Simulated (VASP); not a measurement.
# BaTiO3 (P4/mmm) in VASP: electric field gradients with PBEsol

Aim: the electric field gradients of BaTiO3 with PBEsol.

Everything below comes from runs of VASP 6.6.1. Logs are shortened: lines on timing, memory, paths and dates and some standing lists are left out, and cuts for length are marked.

## Step 1: The structure

The structure is tetragonal, space group P4/mmm (No. 123). Conventional cell: a = 4.000 Å, b = 4.000 Å, c = 4.018 Å, α = 90.00°, β = 90.00°, γ = 90.00°. Ba (site symmetry 4/mmm) has 12 O at 2.83 Å as nearest neighbours. Ti (site symmetry 4/mmm) has 6 O at 2.00 to 2.01 Å as nearest neighbours. Around O (site symmetry mmm) lie 2 Ti at 2.00 Å. O (site symmetry 4/mmm) has 2 Ti at 2.01 Å as nearest neighbours.

## Step 2: Electric field gradients, PBEsol

INCAR reads:

```
SYSTEM = BaTiO3
PREC = Accurate ; ENCUT = 520
EDIFF = 1E-8 ; ISMEAR = 0
SIGMA = 0.01 ; LREAL = .FALSE.
LASPH = .TRUE. ; NELM = 80
ALGO = Normal ; ISIF = 2
LWAVE = .FALSE. ; LCHARG = .FALSE.
GGA = PS ; LEFG = .TRUE.
NBANDS = 28
```

KPOINTS reads:

```
regular mesh
0
G
  7 7 7
  0 0 0
```

POSCAR reads:

```
BaTiO3
1.0
    3.9998000000      0.0000000000      0.0000000000
    0.0000000000      3.9998000000      0.0000000000
    0.0000000000      0.0000000000      4.0180000000
Ba Ti O
1 1 3
Direct
    0.0000000000      0.0000000000      0.0000000000
    0.5000000000      0.5000000000      0.5000000000
    0.0000000000      0.5000000000      0.5000000000
    0.5000000000      0.0000000000      0.5000000000
    0.5000000000      0.5000000000      0.0000000000
```

Potentials or basis: VASP PAW PBE potentials, release 64 (Ba_sv, Ti_sv, O).

On the command line:

```console
$ cat potpaw_PBE.64/Ba_sv/POTCAR potpaw_PBE.64/Ti_sv/POTCAR potpaw_PBE.64/O/POTCAR > POTCAR
$ mpirun -np 1 vasp_std > vasp.out
```

OUTCAR:

```text
SYSTEM = BaTiO3
   PREC = Accurate
   ENCUT = 520
   EDIFF = 1E-8
   ISMEAR = 0
   LREAL = .FALSE.
   LASPH = .TRUE.
   NELM = 80
   ISIF = 2
   GGA = PS

 ion  position               nearest neighbor table
   1  0.000  0.000  0.000-   5 2.83   5 2.83   5 2.83   5 2.83   4 2.83   3 2.83   4 2.83   3 2.83
                             4 2.83   3 2.83   4 2.83   3 2.83   2 3.47   2 3.47   2 3.47   2 3.47
   2  0.500  0.500  0.500-   3 2.00   4 2.00   4 2.00   3 2.00   5 2.01   5 2.01   1 3.47   1 3.47
                             1 3.47   1 3.47   1 3.47   1 3.47   1 3.47   1 3.47
   3  0.000  0.500  0.500-   2 2.00   2 2.00   1 2.83   1 2.83   1 2.83   1 2.83
   4  0.500  0.000  0.500-   2 2.00   2 2.00   1 2.83   1 2.83   1 2.83   1 2.83
   5  0.500  0.500  0.000-   2 2.01   2 2.01   1 2.83   1 2.83   1 2.83   1 2.83

  LATTYP: Found a simple tetragonal cell.
 ALAT       =     3.9998000000
 C/A-ratio  =     1.0045502275

  Lattice vectors:

 A1 = (   3.9998000000,   0.0000000000,   0.0000000000)
 A2 = (   0.0000000000,   3.9998000000,   0.0000000000)
 A3 = (   0.0000000000,   0.0000000000,   4.0180000000)

Analysis of symmetry for initial positions (statically):
=====================================================================
 Subroutine PRICEL returns:
 Original cell was already a primitive cell.

 Routine SETGRP: Setting up the symmetry group for a
 simple tetragonal supercell.

 Subroutine GETGRP returns: Found 16 space group operations
 (whereof 16 operations were pure point group operations)
 out of a pool of 16 trial point group operations.

The static configuration has the point symmetry D_4h.

Analysis of symmetry for dynamics (positions and initial velocities):
=====================================================================
 Subroutine PRICEL returns:
 Original cell was already a primitive cell.

 Routine SETGRP: Setting up the symmetry group for a
 simple tetragonal supercell.

 Subroutine GETGRP returns: Found 16 space group operations
 (whereof 16 operations were pure point group operations)
 out of a pool of 16 trial point group operations.

The dynamic configuration has the point symmetry D_4h.

 Subroutine INISYM returns: Found 16 space group operations
 (whereof 16 operations are pure point group operations),
 and found     1 'primitive' translations

----------------------------------------------------------------------------------------

                                     Primitive cell

  volume of cell :      64.2816

  direct lattice vectors                    reciprocal lattice vectors
     3.999800000  0.000000000  0.000000000     0.250012501  0.000000000  0.000000000
     0.000000000  3.999800000  0.000000000     0.000000000  0.250012501  0.000000000
     0.000000000  0.000000000  4.018000000     0.000000000  0.000000000  0.248880040

  length of vectors
     3.999800000  3.999800000  4.018000000     0.250012501  0.250012501  0.248880040

  position of ions in fractional coordinates (direct lattice)
     0.000000000  0.000000000  0.000000000
     0.500000000  0.500000000  0.500000000
     0.000000000  0.500000000  0.500000000
     0.500000000  0.000000000  0.500000000
     0.500000000  0.500000000  0.000000000

  ion indices of the primitive-cell ions
   primitive index   ion index
                 1           1
                 2           2
                 3           3
                 4           4
                 5           5

----------------------------------------------------------------------------------------

 KPOINTS: regular mesh

Automatic generation of k-mesh.
 Grid dimensions read from file:
 generate k-points for:    7    7    7

 Generating k-lattice:

  Cartesian coordinates                     Fractional coordinates (reciprocal lattice)
     0.035716072  0.000000000  0.000000000     0.142857143  0.000000000  0.000000000
     0.000000000  0.035716072  0.000000000     0.000000000  0.142857143  0.000000000
     0.000000000  0.000000000  0.035554291     0.000000000  0.000000000  0.142857143

[... 47 lines left out ...]
   PREC   = accura    normal or accurate (medium, high low for compatibility)
   ISTART =      0    job   : 0-new  1-cont  2-samecut
   ICHARG =      2    charge: 1-file 2-atom 10-const
   ISPIN  =      1    spin polarized calculation?
   LNONCOLLINEAR =      F non collinear calculations
   LSORBIT =      F    spin-orbit coupling
   LASPH  =      T    aspherical Exc in radial PAW
   ENCUT  =  520.0 eV  38.22 Ry    6.18 a.u.   7.44  7.44  7.47*2*pi/ulx,y,z
   NELM   =     80;   NELMIN=  2; NELMDL= -5     # of ELM steps
   EDIFF  = 0.1E-07   stopping-criterion for ELM
   LREAL  =      F    real-space projection
   EDIFFG = 0.1E-06   stopping-criterion for IOM
   NSW    =      0    number of steps for IOM
   IBRION =     -1    ionic relax: 0-MD 1-quasi-New 2-CG
   NFREE  =      0    steps in history (QN), initial steepest desc. (CG)
   ISIF   =      2    stress and relaxation
   ISYM   =      2    0-nonsym 1-usesym 2-fastsym
   POTIM  = 0.5000    time-step for ionic-motion
   TEBEG  =    0.0;   TEEND  =   0.0 temperature during run
   PSTRESS=    0.0 pullay stress
   NELECT =      40.0000    total number of electrons
   NUPDOWN=      -1.0000    fix difference up-down
   EMIN   =  10.00;   EMAX   =-10.00  energy-range for DOS
   EFERMI =   0.00;   METHOD = LEGACY
   ISMEAR =     0;   SIGMA  =   0.01  broadening in eV -4-tet -1-fermi 0-gaus
   EFERMI_NEDOS =   21; number of points for ismear=-14 and -15
   IALGO  =     38    algorithm
   IMIX   =      4    mixing-type and parameters
     AMIX     =   0.40;   BMIX     =  1.00
     AMIX_MAG =   1.60;   BMIX_MAG =  1.00
  volume/ion in A,a.u.               =      12.86        86.76
  Fermi-wavevector in a.u.,A,eV,Ry     =   1.397653  2.641181 26.578078  1.953434
  Thomas-Fermi vector in A             =   2.520888
   LORBIT       =      0    0 simple, 1 ext, 2 COOP (PROOUT), +10 PAW based schemes
   GGA     = PS    functional components
   LHFCALC =     F    Hartree Fock is set to
   AEXX    =    0.0000 exact exchange contribution
   IVDW    =     0    specifies the selected vdW correction
   LEPSILON=     F    determine dielectric tensor
   LRPA    =     F    only Hartree local field effects (RPA)
 non-spin polarized calculation
 Gauss-broadening in eV      SIGMA  =   0.01
  energy-cutoff  :      520.00
  volume of cell :       64.28
 maximum number of plane-waves:      1755
 NGX is ok and might be reduce to    30
   NGX = 15   NGY = 15   NGZ = 15

 number of electron      39.9999976 magnetization

 Free energy of the ion-electron system (eV)
  ---------------------------------------------------
  ext. energy  EPLUGINS =         0.00000000
  ---------------------------------------------------
  free energy    TOTEN  =       -41.97320502 eV

  energy without entropy =      -41.97320502  energy(sigma->0) =      -41.97320502

 E-fermi :   3.7257     XC(G=0): -11.5045

 val. band max:        3.6100753320   @ k =   0.4286   0.4286   0.4286
 cond. band min:       5.3630230435   @ k =   0.0000   0.0000   0.0000
 fundamental gap:      1.7529477115
 Fermi energy:         3.7256669489

 k-point     1 :       0.0000    0.0000    0.0000
  band No.  band energies     occupation
      1     -52.7095      2.00000
      2     -29.0324      2.00000
      3     -29.0324      2.00000
      4     -29.0303      2.00000
      5     -21.0928      2.00000
      6     -13.1390      2.00000
[... 733 lines left out ...]
     27      12.0564      0.00000
     28      12.4772      0.00000

 [... further k-points ...]
[... 5 lines left out ...]
  --------------------------------------------------------------------------------------
  -------------------------------------------------------------------------------------
  Total       -1.0055919     -1.0055919     -1.3471475      0.0000000      0.0000000      0.0000000
  in kB      -25.0637399    -25.0637399    -33.5767968      0.0000000      0.0000000      0.0000000
  external PRESSURE =     -27.9014256 kB  Pullay stress =       0.0000000 kB

 VOLUME and BASIS-vectors are now :
 -----------------------------------------------------------------------------
  energy-cutoff  :      520.00
  volume of cell :       64.28
      direct lattice vectors                 reciprocal lattice vectors
     3.999800000  0.000000000  0.000000000     0.250012501  0.000000000  0.000000000
     0.000000000  3.999800000  0.000000000     0.000000000  0.250012501  0.000000000
     0.000000000  0.000000000  4.018000000     0.000000000  0.000000000  0.248880040

 POSITION                                       TOTAL-FORCE (eV/Angst)
 -----------------------------------------------------------------------------------
      0.00000      0.00000      0.00000         0.000000      0.000000      0.000000
      1.99990      1.99990      2.00900         0.000000      0.000000      0.000000
      0.00000      1.99990      2.00900         0.000000      0.000000      0.000000
      1.99990      0.00000      2.00900         0.000000      0.000000      0.000000
      1.99990      1.99990      0.00000         0.000000      0.000000      0.000000
 -----------------------------------------------------------------------------------
    total drift:                                0.000000      0.000000     -0.000000

  FREE ENERGIE OF THE ION-ELECTRON SYSTEM (eV)
  ---------------------------------------------------
  free  energy   TOTEN  =       -41.9732050192 eV

  energy  without entropy=      -41.9732050192  energy(sigma->0) =      -41.97320502

 Electric field gradients (V/A^2)
---------------------------------------------------------------------
 ion       V_xx      V_yy      V_zz      V_xy      V_xz      V_yz
---------------------------------------------------------------------
   1      -0.378    -0.378     0.756    -0.000    -0.000    -0.000
   2      -1.980    -1.980     3.960     0.000     0.000     0.000
   3      22.322   -11.915   -10.407    -0.000    -0.000     0.000
   4     -11.915    22.322   -10.407     0.000     0.000     0.000
   5     -12.231   -12.231    24.462     0.000     0.000     0.000
---------------------------------------------------------------------

 Electric field gradients after diagonalization (V/A^2)
 (convention: |V_zz| > |V_xx| > |V_yy|)
----------------------------------------------------------------------
 ion       V_xx      V_yy      V_zz     asymmetry (V_yy - V_xx)/ V_zz
----------------------------------------------------------------------
   1      -0.378    -0.378     0.756       0.000
   2      -1.980    -1.980     3.960       0.000
   3     -11.915   -10.407    22.322       0.068
   4     -11.915   -10.407    22.322       0.068
   5     -12.231   -12.231    24.462       0.000
----------------------------------------------------------------------

           NMR quadrupolar parameters

 Cq : quadrupolar parameter    Cq=e*Q*V_zz/h
 eta: asymmetry parameters     (V_yy - V_xx)/ V_zz
 Q  : nuclear electric quadrupole moment in mb (millibarn)
----------------------------------------------------------------------
 ion       Cq(MHz)       eta       Q (mb)
----------------------------------------------------------------------
   1       0.002       0.000       1.000
   2       0.010       0.000       1.000
   3       0.054       0.068       1.000
   4       0.054       0.068       1.000
   5       0.059       0.000       1.000
----------------------------------------------------------------------
```

Wall time 50 s (1 thread of Intel Xeon Platinum 8488C (Sapphire Rapids), shared host); peak memory 0.21 GiB.

Results:

```yaml
Free_energy: -41.9732 eV
Pressure: -2.8 GPa
Band_gap_on_the_k_mesh: 1.75 eV, indirect (least direct gap 1.84 eV)
```

Levels at points of the mesh, in eV from the valence-band top:
```tsv
k point	band 16	band 17	band 18	band 19	band 20	band 21	band 22	band 23	band 24	band 25
(0.00, 0.00, 0.00)	-1.04	-1.04	-0.09	-0.08	-0.08	1.75	1.75	1.76	3.96	4.00
```

Electric field gradients, principal values (V/Å²):
```tsv
atom	Vxx	Vyy	Vzz
1 Ba	-0.378	-0.378	0.756
2 Ti	-1.980	-1.980	3.960
3 O	-10.407	-11.915	22.322
4 O	-10.407	-11.915	22.322
5 O	-12.231	-12.231	24.462
```

Caveat: the PAW data sets were made with another functional, which shifts forces and pressure a little; spin-orbit coupling is left out, which moves the levels of the heavy elements; an odd mesh through Γ misses points on the zone boundary, where band edges often lie.
